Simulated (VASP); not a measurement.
# YbRh3C (Pm-3m) in VASP: further runs

YbRh3C is run at these levels: PBEsol; tasks: single point.

Everything below comes from runs of VASP 6.6.1. Logs are shortened: lines on timing, memory, paths and dates and some standing lists are left out, and cuts for length are marked.

### 1 The cell of the first run

The structure is cubic, space group Pm-3m (No. 221). Conventional cell: a = 3.993 Å, b = 3.993 Å, c = 3.993 Å, α = 90.00°, β = 90.00°, γ = 90.00°. Within 3.7 Å of Yb (site symmetry m-3m) lie 12 Rh at 2.82 Å and 8 C at 3.46 Å. Rh (site symmetry 4/mmm) has 2 C at 2.00 Å within 2.6 Å. C (site symmetry m-3m) has 6 Rh at 2.00 Å within 2.6 Å.

### 2 Single point, PBEsol

INCAR reads:

```
SYSTEM = YbRh3C
ALGO = Normal
EDIFF = 1E-6
ENCUT = 520
GGA = PS
ISIF = 2
ISMEAR = 1
LASPH = .TRUE.
LCHARG = .FALSE.
LREAL = .FALSE.
LWAVE = .FALSE.
NBANDS = 44
NELM = 100
PREC = Accurate
SIGMA = 0.1
```

KPOINTS reads:

```
k-points
0
G
  6 6 6
  0 0 0
```

POSCAR reads:

```
YbRh3C
1.0
    3.9928132112      0.0000000000      0.0000000000
    0.0000000000      3.9928132112      0.0000000000
    0.0000000000      0.0000000000      3.9928132112
Yb Rh C
1 3 1
Direct
    0.0000000000      0.0000000000      0.0000000000
    0.0000000000      0.5000000000      0.5000000000
    0.5000000000      0.5000000000      0.0000000000
    0.5000000000      0.0000000000      0.5000000000
    0.5000000000      0.5000000000      0.5000000000
```

Potentials or basis: VASP PAW PBE potentials, release 64 (Yb, Rh_pv, C).

Launch:

```console
$ cat potpaw_PBE.64/Yb/POTCAR potpaw_PBE.64/Rh_pv/POTCAR potpaw_PBE.64/C/POTCAR > POTCAR
$ mpirun -np 1 vasp_std > vasp.out
```

OUTCAR:

```text
SYSTEM = YbRh3C
   EDIFF = 1E-6
   ENCUT = 520
   GGA = PS
   ISIF = 2
   ISMEAR = 1
   LASPH = .TRUE.
   LREAL = .FALSE.
   NELM = 100
   PREC = Accurate

 ion  position               nearest neighbor table
   1  0.000  0.000  0.000-   2 2.82   3 2.82   4 2.82   2 2.82   4 2.82   2 2.82   3 2.82   2 2.82
                             3 2.82   4 2.82   4 2.82   3 2.82
   2  0.000  0.500  0.500-   5 2.00   5 2.00   4 2.82   1 2.82   1 2.82   3 2.82   1 2.82   4 2.82
                             1 2.82   3 2.82   4 2.82   3 2.82   3 2.82   4 2.82
   3  0.500  0.500  0.000-   5 2.00   5 2.00   4 2.82   1 2.82   2 2.82   4 2.82   2 2.82   1 2.82
                             4 2.82   4 2.82   1 2.82   2 2.82   2 2.82   1 2.82
   4  0.500  0.000  0.500-   5 2.00   5 2.00   3 2.82   1 2.82   1 2.82   3 2.82   2 2.82   3 2.82
                             2 2.82   3 2.82   1 2.82   2 2.82   1 2.82   2 2.82
   5  0.500  0.500  0.500-   2 2.00   3 2.00   4 2.00   3 2.00   4 2.00   2 2.00

  LATTYP: Found a simple cubic cell.
 ALAT       =     3.9928132112

  Lattice vectors:

 A1 = (   3.9928132112,   0.0000000000,   0.0000000000)
 A2 = (   0.0000000000,   3.9928132112,   0.0000000000)
 A3 = (   0.0000000000,   0.0000000000,   3.9928132112)

Analysis of symmetry for initial positions (statically):
=====================================================================
 Subroutine PRICEL returns:
 Original cell was already a primitive cell.

 Routine SETGRP: Setting up the symmetry group for a
 simple cubic supercell.

 Subroutine GETGRP returns: Found 48 space group operations
 (whereof 48 operations were pure point group operations)
 out of a pool of 48 trial point group operations.

The static configuration has the point symmetry O_h .

Analysis of symmetry for dynamics (positions and initial velocities):
=====================================================================
 Subroutine PRICEL returns:
 Original cell was already a primitive cell.

 Routine SETGRP: Setting up the symmetry group for a
 simple cubic supercell.

 Subroutine GETGRP returns: Found 48 space group operations
 (whereof 48 operations were pure point group operations)
 out of a pool of 48 trial point group operations.

The dynamic configuration has the point symmetry O_h .

 Subroutine INISYM returns: Found 48 space group operations
 (whereof 48 operations are pure point group operations),
[... 96 lines left out ...]
   NELM   =    100;   NELMIN=  2; NELMDL= -5     # of ELM steps
   EDIFF  = 0.1E-05   stopping-criterion for ELM
   LREAL  =      F    real-space projection
   EDIFFG = 0.1E-04   stopping-criterion for IOM
   NSW    =      0    number of steps for IOM
   IBRION =     -1    ionic relax: 0-MD 1-quasi-New 2-CG
   NFREE  =      0    steps in history (QN), initial steepest desc. (CG)
   ISIF   =      2    stress and relaxation
   ISYM   =      2    0-nonsym 1-usesym 2-fastsym
   POTIM  = 0.5000    time-step for ionic-motion
   TEBEG  =    0.0;   TEEND  =   0.0 temperature during run
   PSTRESS=    0.0 pullay stress
   NELECT =      73.0000    total number of electrons
   NUPDOWN=      -1.0000    fix difference up-down
   EMIN   =  10.00;   EMAX   =-10.00  energy-range for DOS
   EFERMI =   0.00;   METHOD = LEGACY
   ISMEAR =     1;   SIGMA  =   0.10  broadening in eV -4-tet -1-fermi 0-gaus
   EFERMI_NEDOS =   21; number of points for ismear=-14 and -15
   IALGO  =     38    algorithm
   IMIX   =      4    mixing-type and parameters
     AMIX     =   0.40;   BMIX     =  1.00
     AMIX_MAG =   1.60;   BMIX_MAG =  1.00
  volume/ion in A,a.u.               =      12.73        85.91
  Fermi-wavevector in a.u.,A,eV,Ry     =   1.713576  3.238190 39.951384  2.936344
  Thomas-Fermi vector in A             =   2.791294
   LORBIT       =      0    0 simple, 1 ext, 2 COOP (PROOUT), +10 PAW based schemes
   GGA     = PS    functional components
   LHFCALC =     F    Hartree Fock is set to
   AEXX    =    0.0000 exact exchange contribution
   IVDW    =     0    specifies the selected vdW correction
   LEPSILON=     F    determine dielectric tensor
   LRPA    =     F    only Hartree local field effects (RPA)
 non-spin polarized calculation
 Methfessel and Paxton  Order N= 1 SIGMA  =   0.10
  energy-cutoff  :      520.00
  volume of cell :       63.66
 maximum number of plane-waves:      1743
 NGX is ok and might be reduce to    30
   NGX = 15   NGY = 15   NGZ = 15

 number of electron      72.9999999 magnetization

 Free energy of the ion-electron system (eV)
  ---------------------------------------------------
  ext. energy  EPLUGINS =         0.00000000
  ---------------------------------------------------
  free energy    TOTEN  =       -39.46912249 eV

  energy without entropy =      -39.49810996  energy(sigma->0) =      -39.47878498

 E-fermi :   9.6792     XC(G=0): -13.9525

 val. band max:        9.6716484712   @ k =   0.5000   0.5000   0.5000
 cond. band min:       9.6804614508   @ k =   0.3333   0.1667   0.1667
 fundamental gap:      0.0088129796
 Fermi energy:         9.6792417012

 k-point     1 :       0.0000    0.0000    0.0000
  band No.  band energies     occupation
      1     -41.1749      2.00000
      2     -37.3547      2.00000
      3     -37.3547      2.00000
      4     -37.3547      2.00000
      5     -36.6352      2.00000
      6     -36.6352      2.00000
[... 929 lines left out ...]
     43      17.2558      0.00000
     44      17.2558      0.00000

------------------------ aborting loop because EDIFF is reached ----------------------------------------

  FORCE on cell =-STRESS in cart. coord.  units (eV):
  Direction    XX          YY          ZZ          XY          YZ          ZX
  --------------------------------------------------------------------------------------
  -------------------------------------------------------------------------------------
  Total        9.3227154      9.3227154      9.3227154      0.0000000     -0.0000000      0.0000000
  in kB      234.6475519    234.6475519    234.6475519      0.0000000     -0.0000000      0.0000000
  external PRESSURE =     234.6475519 kB  Pullay stress =       0.0000000 kB

 VOLUME and BASIS-vectors are now :
 -----------------------------------------------------------------------------
  energy-cutoff  :      520.00
  volume of cell :       63.66
      direct lattice vectors                 reciprocal lattice vectors
     3.992813211  0.000000000  0.000000000     0.250449983  0.000000000  0.000000000
     0.000000000  3.992813211  0.000000000     0.000000000  0.250449983  0.000000000
     0.000000000  0.000000000  3.992813211     0.000000000  0.000000000  0.250449983

 POSITION                                       TOTAL-FORCE (eV/Angst)
 -----------------------------------------------------------------------------------
      0.00000      0.00000      0.00000         0.000000      0.000000      0.000000
      0.00000      1.99641      1.99641         0.000000      0.000000      0.000000
      1.99641      1.99641      0.00000         0.000000      0.000000      0.000000
      1.99641      0.00000      1.99641         0.000000      0.000000      0.000000
      1.99641      1.99641      1.99641         0.000000      0.000000      0.000000
 -----------------------------------------------------------------------------------
    total drift:                                0.000000      0.000000     -0.000000

  FREE ENERGIE OF THE ION-ELECTRON SYSTEM (eV)
  ---------------------------------------------------
  free  energy   TOTEN  =       -39.4691224912 eV

  energy  without entropy=      -39.4981099555  energy(sigma->0) =      -39.47878498
```

OSZICAR:

```text
N       E                     dE             d eps       ncg     rms          rms(c)
DAV:   1     0.768582963358E+03    0.76858E+03   -0.37610E+04  2860   0.945E+03
[... 19 lines left out ...]
DAV:  21    -0.394702698645E+02   -0.12716E-03   -0.55194E-04  2856   0.498E-01    0.161E+00
DAV:  22    -0.394697838461E+02    0.48602E-03   -0.15784E-04  2748   0.460E-01    0.154E+00
DAV:  23    -0.394692937543E+02    0.49009E-03   -0.88531E-04  2652   0.103E+00    0.132E+00
DAV:  24    -0.394692066085E+02    0.87146E-04   -0.17917E-04  2736   0.325E-01    0.957E-01
DAV:  25    -0.394691444814E+02    0.62127E-04   -0.78826E-05  2668   0.206E-01    0.309E-01
DAV:  26    -0.394691250598E+02    0.19422E-04   -0.45903E-05  2820   0.978E-02    0.571E-02
DAV:  27    -0.394691218650E+02    0.31948E-05   -0.98648E-06  2332   0.597E-02    0.531E-02
DAV:  28    -0.394691224912E+02   -0.62619E-06   -0.66464E-06  1992   0.692E-02
   1 F= -.39469122E+02 E0= -.39478785E+02  d E =0.289875E-01
```

Wall time 4.1 min (1 thread of AMD EPYC 7R13, shared host); peak memory 0.19 GiB.

What came out:

- Free energy: -39.4691 eV
- Pressure: 23.5 GPa

Caveat: the PAW data sets were made with another functional, which shifts forces and pressure a little; spin-orbit coupling is left out, which moves the levels of the heavy elements; without U or exact exchange the f levels are misplaced, which can shift volumes.

### 3 Single point, PBEsol

This run uses another cell than the first one, of 13.08 Å³/atom, 1.028 times its volume.

INCAR reads:

```
SYSTEM = YbRh3C
  PREC = Accurate
  ENCUT = 520
  EDIFF = 1E-7
  ISMEAR = 1
  SIGMA = 0.1
  LREAL = .FALSE.
  LASPH = .TRUE.
  NELM = 100
  ALGO = Normal
  ISIF = 2
  LWAVE = .FALSE.
  LCHARG = .FALSE.
  GGA = PS
  NBANDS = 44
```

KPOINTS reads:

```
regular mesh
0
G
  6 6 6
  0 0 0
```

POSCAR, as its differences from that of step 2:

```diff
@@ -2,5 +2,5 @@
 1.0
-    3.9928132112      0.0000000000      0.0000000000
-    0.0000000000      3.9928132112      0.0000000000
-    0.0000000000      0.0000000000      3.9928132112
+    4.0294465713      0.0000000000      0.0000000000
+    0.0000000000      4.0294465713      0.0000000000
+    0.0000000000      0.0000000000      4.0294465713
 Yb Rh C
```

Potentials or basis: VASP PAW PBE potentials, release 64 (Yb, Rh_pv, C).

Launch:

```console
$ cat potpaw_PBE.64/Yb/POTCAR potpaw_PBE.64/Rh_pv/POTCAR potpaw_PBE.64/C/POTCAR > POTCAR
$ mpirun -np 1 vasp_std > vasp.out
```

Run time: 4.2 min. Hardware: 1 thread of AMD EPYC 7R13, shared host; peak memory 0.19 GiB.

Results (log left out):

```yaml
Free_energy: -39.6649 eV
Pressure: 13.5 GPa
```

Levels at points of the mesh, in eV from the Fermi level:
| k point | band 33 | band 34 | band 35 | band 36 | band 37 | band 38 | band 39 | band 40 |
| --- | --- | --- | --- | --- | --- | --- | --- | --- |
| (0.00, 0.00, 0.00) | -0.14 | -0.14 | -0.14 | 0.16 | 0.16 | 0.16 | 0.21 | 4.68 |
| (0.50, 0.00, 0.00) | -0.05 | -0.05 | -0.05 | -0.03 | 0.17 | 0.81 | 0.81 | 3.61 |
| (0.50, 0.50, 0.00) | -0.18 | -0.11 | -0.08 | -0.08 | 0.17 | 1.54 | 1.54 | 2.08 |
| (0.50, 0.50, 0.50) | -0.21 | -0.01 | -0.01 | -0.01 | 1.60 | 1.60 | 1.60 | 2.33 |

Caveat: the PAW data sets were made with another functional, which shifts forces and pressure a little; spin-orbit coupling is left out, which moves the levels of the heavy elements; without U or exact exchange the f levels are misplaced, which can shift volumes.

### 4 Single point, PBEsol

This run uses another cell than the first one, of 13.44 Å³/atom, 1.056 times its volume.

INCAR reads:

```
PREC = Accurate
ENCUT = 520
EDIFF = 1E-6
ISMEAR = 1
SIGMA = 0.1
LREAL = F
LASPH = T
NELM = 60
ALGO = Normal
ISIF = 2
LWAVE = F
LCHARG = F
GGA = PS
NBANDS = 44
```

KPOINTS reads:

```
regular mesh
0
Gamma
  6 6 6
```

POSCAR, as its differences from that of step 3:

```diff
@@ -2,5 +2,5 @@
 1.0
-    4.0294465713      0.0000000000      0.0000000000
-    0.0000000000      4.0294465713      0.0000000000
-    0.0000000000      0.0000000000      4.0294465713
+    4.0654256766      0.0000000000      0.0000000000
+    0.0000000000      4.0654256766      0.0000000000
+    0.0000000000      0.0000000000      4.0654256766
 Yb Rh C
```

Launch:

```console
$ cat potpaw_PBE.64/Yb/POTCAR potpaw_PBE.64/Rh_pv/POTCAR potpaw_PBE.64/C/POTCAR > POTCAR
$ mpirun -np 1 vasp_std > vasp.out
```

Wall time 6.1 min (1 thread of AMD EPYC 7R13, shared host); peak memory 0.19 GiB.

The run converged. Its results:

```
Free energy : -39.7773 eV
Pressure    : 7.7 GPa
```

Levels at points of the mesh, in eV from the Fermi level:
```tsv
k point	band 34	band 35	band 36	band 37	band 38	band 39
(0.00, 0.00, 0.00)	-0.14	-0.14	0.15	0.15	0.15	0.21
(0.50, 0.00, 0.00)	-0.05	-0.05	-0.03	0.15	0.79	0.79
(0.50, 0.50, 0.00)	-0.11	-0.08	-0.08	0.16	1.47	1.47
(0.50, 0.50, 0.50)	-0.01	-0.01	-0.01	1.55	1.55	1.55
```

Caveat: the PAW data sets were made with another functional, which shifts forces and pressure a little; spin-orbit coupling is left out, which moves the levels of the heavy elements; without U or exact exchange the f levels are misplaced, which can shift volumes.

### 5 Single point, PBEsol

This run uses another cell than the first one, of 13.79 Å³/atom, 1.083 times its volume.

INCAR reads:

```
SYSTEM = YbRh3C
PREC = Accurate
ENCUT = 520
EDIFF = 1E-6
ISMEAR = 1
SIGMA = 0.1
LREAL = .False.
LASPH = .True.
NELM = 60
ALGO = Normal
ISIF = 2
LWAVE = .False.
LCHARG = .False.
GGA = PS
NBANDS = 44
```

KPOINTS reads:

```
Automatic mesh
0
Gamma
  6 6 6
  0 0 0
```

POSCAR, as its differences from that of step 4:

```diff
@@ -2,5 +2,5 @@
 1.0
-    4.0654256766      0.0000000000      0.0000000000
-    0.0000000000      4.0654256766      0.0000000000
-    0.0000000000      0.0000000000      4.0654256766
+    4.1007789787      0.0000000000      0.0000000000
+    0.0000000000      4.1007789787      0.0000000000
+    0.0000000000      0.0000000000      4.1007789787
 Yb Rh C
```

Launch:

```console
$ cat potpaw_PBE.64/Yb/POTCAR potpaw_PBE.64/Rh_pv/POTCAR potpaw_PBE.64/C/POTCAR > POTCAR
$ mpirun -np 1 vasp_std > vasp.out
```

Run time: 6.6 min. Hardware: 1 thread of AMD EPYC 7R13, shared host; peak memory 0.19 GiB.

It converged, with:

* Free energy: -39.8176 eV
* Pressure: -0.6 GPa

Levels at points of the mesh, in eV from the Fermi level:
```csv
k point,band 33,band 34,band 35,band 36,band 37,band 38,band 39,band 40
"(0.00, 0.00, 0.00)",-0.13,-0.13,-0.13,0.14,0.14,0.14,0.20,4.50
"(0.50, 0.00, 0.00)",-0.05,-0.05,-0.05,-0.03,0.14,0.78,0.78,3.64
"(0.50, 0.50, 0.00)",-0.16,-0.11,-0.08,-0.08,0.15,1.41,1.41,1.98
"(0.50, 0.50, 0.50)",-0.19,-0.01,-0.01,-0.01,1.52,1.52,1.52,2.19
```

Caveat: the PAW data sets were made with another functional, which shifts forces and pressure a little; spin-orbit coupling is left out, which moves the levels of the heavy elements; without U or exact exchange the f levels are misplaced, which can shift volumes.

### 6 Summary

```csv
cell,gap on the mesh (eV),pressure (GPa)
"a = 3.993 Å, 5 atoms",none,23.5
"a = 4.029 Å, 5 atoms",none,13.5
"a = 4.065 Å, 5 atoms",none,7.7
"a = 4.101 Å, 5 atoms",none,-0.6
```

Alike in all rows: task single point; level PBEsol; potentials or basis VASP PAW PBE potentials, release 64 (Yb, Rh_pv, C); no spin polarisation; k mesh 6 × 6 × 6; cutoff (eV) 520; smearing methfessel-paxton 0.1 eV.

Caveats: the PAW data sets were made with another functional, which shifts forces and pressure a little; spin-orbit coupling is left out, which moves the levels of the heavy elements; without U or exact exchange the f levels are misplaced, which can shift volumes.

Absolute energies hang on the potentials; compare differences alone.
